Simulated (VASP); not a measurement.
**A VASP study of Bismuth (PBEsol): structure first, properties next**

How well does PBEsol reproduce what experiment finds for Bismuth? The cell is relaxed first, and properties follow on it. The steps: full relaxation (PBEsol), second relaxation, single point with fields (PBEsol), band structure (PBEsol), density of states (PBEsol), bands along the symmetry lines (PBEsol + SOC), independent-particle dielectric function (PBEsol) and vibrations at Γ (PBEsol). The start is a cell from a database of measured crystal structures.

Method: PBEsol; plane waves and PAW (Bi_d), in the first sound run; inputs show where later runs differ, in VASP 6.6.1.

**What experiment says.**

“The Crystalline Structure of Thin Bismuth Layers Grown on Silicon (111) Substrates” (2022, pmc:9323643) quotes from earlier work for Bi, rhombohedral (rhombohedral powder, earlier literature): Raman mode (Eg) 69 cm⁻¹ [literature value for powder, quoted for comparison]; Raman mode (A1g) 94.5 cm⁻¹ [literature value for powder, quoted for comparison; the paper's table prints 94].

The database entry behind the starting cell lists a temperature near 78 K, so it need not match the best structure at ambient conditions.

## (1) The starting structure

Before any relaxation, the start is as follows. Symmetry: R-3m, No. 166, trigonal system. Conventional cell: a = 4.535 Å, b = 4.535 Å, c = 11.814 Å, α = 90.00°, β = 90.00°, γ = 120.00°. Nearest to Bi lie 3 Bi at 3.06 Å.

As a file:

```cif
data_structure
_symmetry_space_group_name_H-M 'R-3m:H'
_symmetry_Int_Tables_number 166
_cell_length_a 4.5350
_cell_length_b 4.5350
_cell_length_c 11.8140
_cell_angle_alpha 90.000
_cell_angle_beta 90.000
_cell_angle_gamma 120.000
_cell_volume 210.42
loop_
_atom_site_label
_atom_site_type_symbol
_atom_site_symmetry_multiplicity
_atom_site_Wyckoff_symbol
_atom_site_fract_x
_atom_site_fract_y
_atom_site_fract_z
_atom_site_occupancy
Bi1 Bi 6 c 0.33333 0.66667 0.90067 1
```

## (2) Full relaxation (PBEsol)

Properties are meant for the cell that this level of theory prefers, so cell and atoms are relaxed first (ISIF = 3) until forces and stress are small; EDIFFG sets the threshold. PBEsol restores the gradient expansion of exchange and is tuned for the cells of solids.

File INCAR:

```
SYSTEM = Bi
PREC = Accurate
ENCUT = 400
EDIFF = 1E-06
NELM = 100
ISMEAR = 1
SIGMA = 0.2
LREAL = .FALSE.
ALGO = Normal
GGA = PS
NBANDS = 21
LORBIT = 11
LWAVE = .FALSE.
LCHARG = .FALSE.
KPAR = 2
IBRION = 2
NSW = 60
ISIF = 3
EDIFFG = -0.01
```

File POSCAR:

```
Bi
1.0
    2.2675000000      1.3091417354      3.9380000000
   -2.2675000000      1.3091417354      3.9380000000
    0.0000000000     -2.6182834708      3.9380000000
Bi
2
Direct
    0.2340000000      0.2340000000      0.2340000000
    0.7660000000      0.7660000000      0.7660000000
```

File KPOINTS:

```
Automatic mesh
0
Gamma
6 6 6
0 0 0
```

Potentials, in the order of the species: Bi_d (PBE family, release 64).

The run is started by

```bash
$ mpirun -np 2 vasp_std
```

The log of the run:

```text
[banner, memory and clock lines left out]
running    2 mpi-ranks, on    1 nodes
 distrk:  each k-point on    1 cores,    2 groups
 distr:  one band on    1 cores,    1 groups

 POSCAR found type information on POSCAR Bi
 POSCAR found :  1 types and       2 ions
|                                                                             |
|               ----> ADVICE to this user running VASP <----                  |
|                                                                             |
|     You enforced a specific xc type in the INCAR file but a different       |
|     [... a line on the potential file left out ...]
|     I HOPE YOU KNOW WHAT YOU ARE DOING!                                     |
|                                                                             |

 LDA part: xc-table for (Slater+PW92), standard interpolation
 POSCAR, INCAR and KPOINTS ok, starting setup
 FFT: planning ... GRIDC
 FFT: planning ... GRID_SOFT
 FFT: planning ... GRID
 WAVECAR not read
 entering main loop
       N       E                     dE             d eps       ncg     rms          rms(c)
DAV:   1     0.281935368581E+03    0.28194E+03   -0.14335E+04  1359   0.145E+03
DAV:   2     0.148006180453E+02   -0.26713E+03   -0.26133E+03  1364   0.407E+02
DAV:   3    -0.784833413576E+01   -0.22649E+02   -0.22349E+02  1564   0.139E+02
DAV:   4    -0.860999913204E+01   -0.76166E+00   -0.76098E+00  1631   0.286E+01
DAV:   5    -0.864073962767E+01   -0.30740E-01   -0.30739E-01  1904   0.501E+00    0.108E+00
DAV:   6    -0.862815932052E+01    0.12580E-01   -0.21778E-02  1705   0.169E+00    0.629E-01
DAV:   7    -0.862314357199E+01    0.50157E-02   -0.13695E-02  1642   0.134E+00    0.120E-01
DAV:   8    -0.862314506905E+01   -0.14971E-05   -0.15168E-03  1554   0.443E-01    0.235E-02
DAV:   9    -0.862315811746E+01   -0.13048E-04   -0.68460E-05  2082   0.682E-02    0.108E-02
DAV:  10    -0.862315676357E+01    0.13539E-05   -0.47258E-06  1308   0.213E-02    0.215E-03
DAV:  11    -0.862315688668E+01   -0.12311E-06   -0.46952E-07   957   0.732E-03
   1 F= -.86231569E+01 E0= -.86229488E+01  d E =-.862316E+01
 curvature:   0.00 expect dE= 0.000E+00 dE for cont linesearch  0.000E+00
 trial: gam= 0.00000 g(F)=  0.266E-03 g(S)=  0.221E-02 ort = 0.000E+00 (trialstep = 0.100E+01)
 search vector abs. value=  0.248E-02
 bond charge predicted
       N       E                     dE             d eps       ncg     rms          rms(c)
DAV:   1    -0.867969047451E+01   -0.56534E-01   -0.15955E+00  1564   0.182E+01    0.124E+00
DAV:   2    -0.863256164137E+01    0.47129E-01   -0.10055E-01  1579   0.466E+00    0.504E-01
DAV:   3    -0.862392650186E+01    0.86351E-02   -0.39452E-02  1800   0.271E+00    0.592E-02
DAV:   4    -0.862400612800E+01   -0.79626E-04   -0.12357E-03  1464   0.332E-01    0.271E-02
DAV:   5    -0.862406477391E+01   -0.58646E-04   -0.24673E-04  1782   0.158E-01    0.190E-02
DAV:   6    -0.862406265627E+01    0.21176E-05   -0.19593E-05  1851   0.552E-02    0.235E-03
DAV:   7    -0.862406198028E+01    0.67599E-06   -0.15111E-06  1016   0.134E-02
   2 F= -.86240620E+01 E0= -.86238625E+01  d E =-.905094E-03
[...]
3 F= -.86241329E+01 E0= -.86239318E+01  d E =-.976031E-03
[...]
4 F= -.86246054E+01 E0= -.86244242E+01  d E =-.472507E-03
[...]
5 F= -.86247806E+01 E0= -.86246245E+01  d E =-.647721E-03
[...]
6 F= -.86247772E+01 E0= -.86246233E+01  d E =0.344069E-05
[...]
7 F= -.86247868E+01 E0= -.86246315E+01  d E =-.612783E-05
[...]
8 F= -.86248098E+01 E0= -.86246561E+01  d E =-.230546E-04
 trial-energy change:   -0.000023  1 .order   -0.000026   -0.000030   -0.000022
 step:   3.0348(harm=  3.0348)  dis= 0.00233  next Energy=    -8.624844 (dE=-0.576E-04)
 bond charge predicted
       N       E                     dE             d eps       ncg     rms          rms(c)
DAV:   1    -0.862601200670E+01   -0.12025E-02   -0.10256E-01  1688   0.241E+00    0.194E-01
DAV:   2    -0.862527702195E+01    0.73498E-03   -0.43237E-03  1730   0.939E-01    0.116E-01
DAV:   3    -0.862477516872E+01    0.50185E-03   -0.10469E-03  1898   0.570E-01    0.152E-02
DAV:   4    -0.862480149228E+01   -0.26324E-04   -0.31431E-04  1539   0.212E-01    0.907E-03
DAV:   5    -0.862480266700E+01   -0.11747E-05   -0.17195E-05  1883   0.475E-02    0.293E-03
DAV:   6    -0.862480207318E+01    0.59381E-06   -0.17758E-06   777   0.204E-02
   9 F= -.86248021E+01 E0= -.86246508E+01  d E =-.153067E-04
 curvature:  -3.32 expect dE=-0.327E-04 dE for cont linesearch -0.245E-04
 trial: gam= 0.00000 g(F)=  0.729E-05 g(S)=  0.254E-05 ort =-0.247E-04 (trialstep = 0.125E+01)
 search vector abs. value=  0.983E-05
 reached required accuracy - stopping structural energy minimisation
```

Run time: 58 s. Hardware: 2 MPI ranks of Intel Xeon Platinum 8259CL at 2.50GHz (Skylake/Cascade Lake), shared host; peak memory 0.36 GiB; 1.9 min of CPU time.

Lines that name or quote the potential files are left out of all logs, and their timing lines are given in words.

OUTCAR, selected parts (step 2):

```text
ion  position               nearest neighbor table
   1  0.234  0.234  0.234-   2 3.06   2 3.06   2 3.06   2 3.52   2 3.52   2 3.52
   2  0.766  0.766  0.766-   1 3.06   1 3.06   1 3.06   1 3.52   1 3.52   1 3.52

  LATTYP: Found a trigonal (rhomboedric) cell.
 ALAT       =     4.7289800521
 COS(alpha) =     0.5401781303

 Subroutine GETGRP returns: Found 12 space group operations
 (whereof 12 operations were pure point group operations)

The static configuration has the point symmetry D_3d.

 Found     32 irreducible k-points:

   k-points           NKPTS =     32   k-points in BZ     NKDIM =     32   number of bands    NBANDS=     21

   dimension x,y,z NGX =    32 NGY =   32 NGZ =   32
   dimension x,y,z NGXF=    64 NGYF=   64 NGZF=   64

   ENCUT  =  400.0 eV  29.40 Ry    5.42 a.u.   7.71  7.71  7.71*2*pi/ulx,y,z

   NELECT =      30.0000    total number of electrons

 k-points in reciprocal lattice and weights: Automatic mesh
   0.00000000  0.00000000  0.00000000       0.005
   0.16666667  0.00000000 -0.00000000       0.028
   0.33333333  0.00000000  0.00000000       0.028
   0.50000000  0.00000000  0.00000000       0.014
   0.16666667  0.16666667 -0.00000000       0.028
   0.33333333  0.16666667  0.00000000       0.056
   0.50000000  0.16666667  0.00000000       0.056
  -0.33333333  0.16666667 -0.00000000       0.056
  -0.16666667  0.16666667  0.00000000       0.028
[...]
-0.33333333  0.50000000  0.33333333       0.028
   0.50000000  0.50000000  0.50000000       0.005

 average (electrostatic) potential at core
       1-104.1846       2-104.1846

 E-fermi :   6.2887

 k-point     1 :       0.0000    0.0000    0.0000
  band No.  band energies     occupation
    ...
     11      -6.8421      2.00000
     12      -1.0678      2.00000
     13       4.8213      2.00000
     14       5.1350      2.00000
     15       5.1350      2.00000
     16       8.9650     -0.00000
     17       9.3676     -0.00000
     18       9.3676     -0.00000
     19      11.9070      0.00000
     20      12.0951      0.00000
    ...

 k-point     2 :       0.1667    0.0000   -0.0000
  band No.  band energies     occupation
    ...
     11      -6.5770      2.00000
     12      -1.6703      2.00000
     13       4.9211      2.00000
     14       5.1285      2.00000
     15       5.1778      2.00000
     16       8.2173     -0.00000
     17       8.5907     -0.00000
     18       8.7502     -0.00000
     19      11.3237      0.00000
     20      11.9637      0.00000
    ...

 k-point     3 :       0.3333    0.0000    0.0000
  band No.  band energies     occupation
    ...
     11      -5.8081      2.00000
     12      -3.0284      2.00000
     13       4.9822      2.00000
     14       5.1695      2.00000
     15       5.5228      2.00000
     16       6.8683     -0.00033
     17       7.4877     -0.00000
     18       7.7404     -0.00000
     19      12.1849      0.00000
     20      13.2507      0.00000
    ...

  Total       -0.0006241     -0.0006241      0.0102191     -0.0000000     -0.0000000      0.0000000
  in kB       -0.0144435     -0.0144435      0.2365191     -0.0000000     -0.0000000      0.0000000
  external PRESSURE =       0.0692107 kB  Pullay stress =       0.0000000 kB

  energy-cutoff  :      400.00
  volume of cell :       69.22
      direct lattice vectors                 reciprocal lattice vectors
     2.258415031  1.303896526  3.917956341     0.221394205  0.127822004  0.085078369
    -2.258415031  1.303896526  3.917956341    -0.221394205  0.127822004  0.085078369
     0.000000000 -2.607793052  3.917956341     0.000000000 -0.255644008  0.085078369

 POSITION                                       TOTAL-FORCE (eV/Angst)
 -----------------------------------------------------------------------------------
      0.00000      0.00000      2.76389        -0.000000      0.000000     -0.008695
      0.00000      0.00000      8.98998         0.000000      0.000000      0.008695
 -----------------------------------------------------------------------------------
    total drift:                                0.000000      0.000000     -0.000000

  FREE ENERGIE OF THE ION-ELECTRON SYSTEM (eV)
  ---------------------------------------------------
  free  energy   TOTEN  =        -8.6248020732 eV

  energy  without entropy=       -8.6243482817  energy(sigma->0) =       -8.62465081

 reached required accuracy - stopping structural energy minimisation

 total charge
# of ion       s       p       d       tot
------------------------------------------
    1        1.525   1.359   9.914  12.798
    2        1.525   1.359   9.914  12.798
--------------------------------------------------
tot          3.050   2.718  19.828  25.596

[... 3 further parts left out ...]
```

The k-mesh is coarse for a metal. The PAW data sets were made with PBE, which is usual practice but a small mismatch for other functionals. The run keeps the 12 symmetry operations of its start, so it cannot find a distortion of lower symmetry.

The steps of the relaxation:

| step | energy less that of the first step (eV) | largest force (eV/Å) | pressure (GPa) | volume (Å³) |
| --- | --- | --- | --- | --- |
| 1 | 0.0000 | 0.0525 | -0.39 | 70.14 |
| 2 | -0.0009 | 0.0813 | 0.21 | 69.28 |
| 3 | -0.0010 | 0.0775 | 0.07 | 69.46 |
| 4 | -0.0014 | 0.0404 | 0.00 | 69.41 |
| 5 | -0.0016 | 0.0012 | -0.05 | 69.34 |
| 6 | -0.0016 | 0.0020 | 0.07 | 69.21 |
| 7 | -0.0016 | 0.0041 | 0.03 | 69.29 |
| 8 | -0.0017 | 0.0026 | 0.00 | 69.27 |
| 9 | -0.0016 | 0.0087 | 0.01 | 69.22 |

| conventional cell, symmetrised | before | after | change |
| --- | --- | --- | --- |
| a (Å) | 4.535 | 4.517 | -0.4 % |
| b (Å) | 4.535 | 4.517 | -0.4 % |
| c (Å) | 11.814 | 11.754 | -0.5 % |
| volume (Å³/atom) | 35.07 | 34.61 | -1.3 % |

The atoms that moved most (Å, as changes of fractional coordinates times the final cell):

| atom | dx | dy | dz | length |
| --- | --- | --- | --- | --- |
| Bi1 | 0.000 | 0.000 | 0.013 | 0.013 |
| Bi2 | 0.000 | 0.000 | -0.013 | 0.013 |

The relaxed structure:

```
Bi
1.0
     2.25842    1.30390    3.91796
    -2.25842    1.30390    3.91796
     0.00000   -2.60779    3.91796
Bi
2
Direct
  0.23515 0.23515 0.23515
  0.76485 0.76485 0.76485
```

This step gave:

* electrons: 30
* bands: 21
* irreducible k-points: 32
* symmetry operations: 12
* free energy (TOTEN): -8.625 eV
* energy at zero smearing: -8.625 eV
* Fermi energy: 6.289 eV
* pressure: 0.006921 GPa
* metallic: yes
* SCF cycles over all ionic steps: 56

It ends with a largest force of 0.009 eV/Å and a pressure of 0.01 GPa. The volume lies -1.3 % from that of the database's start, which holds the thermal and zero-point expansion of its experiment.

## (3) Second relaxation

A relaxation keeps the plane waves of the cell it began with, so it is repeated from the new cell, on a basis made for it.

INCAR is that of step 2.

File POSCAR:

```
Bi
1.0
    2.2584150306      1.3038965259      3.9179563407
   -2.2584150306      1.3038965259      3.9179563407
    0.0000000000     -2.6077930518      3.9179563407
Bi
2
Direct
    0.2351469672      0.2351469672      0.2351469672
    0.7648530328      0.7648530328      0.7648530328
```

KPOINTS is that of step 2.

The run is started by

```bash
$ mpirun -np 2 vasp_std
```

The log of the run:

```text
[banner, memory and clock lines left out]
running    2 mpi-ranks, on    1 nodes
 distrk:  each k-point on    1 cores,    2 groups
 distr:  one band on    1 cores,    1 groups

 POSCAR found type information on POSCAR Bi
 POSCAR found :  1 types and       2 ions
 [... a notice as in an earlier step ...]

 LDA part: xc-table for (Slater+PW92), standard interpolation
 POSCAR, INCAR and KPOINTS ok, starting setup
 FFT: planning ... GRIDC
 FFT: planning ... GRID_SOFT
 FFT: planning ... GRID
 WAVECAR not read
 entering main loop
       N       E                     dE             d eps       ncg     rms          rms(c)
DAV:   1     0.283441228229E+03    0.28344E+03   -0.14270E+04  1344   0.147E+03
DAV:   2     0.150047577035E+02   -0.26844E+03   -0.26289E+03  1389   0.408E+02
DAV:   3    -0.785217935796E+01   -0.22857E+02   -0.22586E+02  1597   0.140E+02
DAV:   4    -0.861212971811E+01   -0.75995E+00   -0.75951E+00  1594   0.285E+01
DAV:   5    -0.864197390507E+01   -0.29844E-01   -0.29844E-01  1902   0.488E+00    0.107E+00
DAV:   6    -0.862925338816E+01    0.12721E-01   -0.19860E-02  1732   0.164E+00    0.625E-01
DAV:   7    -0.862424751530E+01    0.50059E-02   -0.14481E-02  1670   0.139E+00    0.119E-01
DAV:   8    -0.862423197387E+01    0.15541E-04   -0.17174E-03  1529   0.495E-01    0.187E-02
DAV:   9    -0.862424170439E+01   -0.97305E-05   -0.71216E-05  2011   0.673E-02    0.105E-02
DAV:  10    -0.862424048449E+01    0.12199E-05   -0.43127E-06  1288   0.177E-02    0.193E-03
DAV:  11    -0.862424064618E+01   -0.16168E-06   -0.45024E-07  1002   0.704E-03
   1 F= -.86242406E+01 E0= -.86240895E+01  d E =-.862424E+01
 curvature:   0.00 expect dE= 0.000E+00 dE for cont linesearch  0.000E+00
 trial: gam= 0.00000 g(F)=  0.824E-05 g(S)=  0.377E-05 ort = 0.000E+00 (trialstep = 0.100E+01)
 search vector abs. value=  0.120E-04
 reached required accuracy - stopping structural energy minimisation
```

Elapsed: 11 s, on 2 MPI ranks; peak memory 0.34 GiB.

OUTCAR, selected parts (step 3):

```text
  LATTYP: Found a trigonal (rhomboedric) cell.
 ALAT       =     4.7064813277
 COS(alpha) =     0.5394838908

The static configuration has the point symmetry D_3d.

 Found     32 irreducible k-points:

   ENCUT  =  400.0 eV  29.40 Ry    5.42 a.u.   7.68  7.68  7.68*2*pi/ulx,y,z

   NELECT =      30.0000    total number of electrons

 E-fermi :   6.2886

 k-point     1 :       0.0000    0.0000    0.0000
  band No.  band energies     occupation
    ...
     11      -6.8422      2.00000
     12      -1.0679      2.00000
     13       4.8211      2.00000
     14       5.1350      2.00000
     15       5.1350      2.00000
     16       8.9649     -0.00000
     17       9.3676     -0.00000
     18       9.3676     -0.00000
     19      11.9069      0.00000
     20      12.0951      0.00000
    ...

 k-point     2 :       0.1667   -0.0000    0.0000
  band No.  band energies     occupation
    ...
     11      -6.5771      2.00000
     12      -1.6704      2.00000
     13       4.9210      2.00000
     14       5.1284      2.00000
     15       5.1777      2.00000
     16       8.2173     -0.00000
     17       8.5906     -0.00000
     18       8.7501     -0.00000
     19      11.3236      0.00000
     20      11.9637      0.00000
    ...

  Total       -0.0087117     -0.0087117      0.0021708      0.0000000      0.0000000      0.0000000
  in kB       -0.2016293     -0.2016293      0.0502437      0.0000000      0.0000000      0.0000000
  external PRESSURE =      -0.1176716 kB  Pullay stress =       0.0000000 kB

 POSITION                                       TOTAL-FORCE (eV/Angst)
 -----------------------------------------------------------------------------------
      0.00000      0.00000      2.76389         0.000000     -0.000000     -0.009244
      0.00000      0.00000      8.98998         0.000000      0.000000      0.009244
 -----------------------------------------------------------------------------------
    total drift:                                0.000000     -0.000000      0.000000

  FREE ENERGIE OF THE ION-ELECTRON SYSTEM (eV)
  ---------------------------------------------------
  free  energy   TOTEN  =        -8.6242406462 eV

  energy  without entropy=       -8.6237872049  energy(sigma->0) =       -8.62408950

[... 6 parts as in an earlier step ...]

[... 7 further parts left out ...]
```

Little changed from the start: no atom moved by 0.005 Å and no cell edge by 0.1 %.

This step gave:

```
free energy (TOTEN)             : -8.624 eV
energy at zero smearing         : -8.624 eV
pressure                        : -0.01177 GPa
SCF cycles over all ionic steps : 11
```

It ends with a largest force of 0.009 eV/Å and a pressure of -0.01 GPa. The volume moved by under 0.01 %: the run met its threshold at the first step.

(Part 1 of 4 ends here.)

[Lines on the potential files, build, host, timing and source positions are cut from VASP's logs without a mark.]

[Logs are printed without paths, hosts, clocks, repeated set-up lines and the standing remarks that a program may print on its own settings, such as how far it seeks lower states.]

[Hosts, paths, dates, database ids (printed as entryN), source tags and the programs' standing remarks are cut or masked in the printed files.]

[A measured line is paired with the nearest computed mode of its activity, which favours agreement.]

[In band tables of VASP the shares of atoms and orbitals are scaled to a sum of 1 inside the atoms' spheres.]
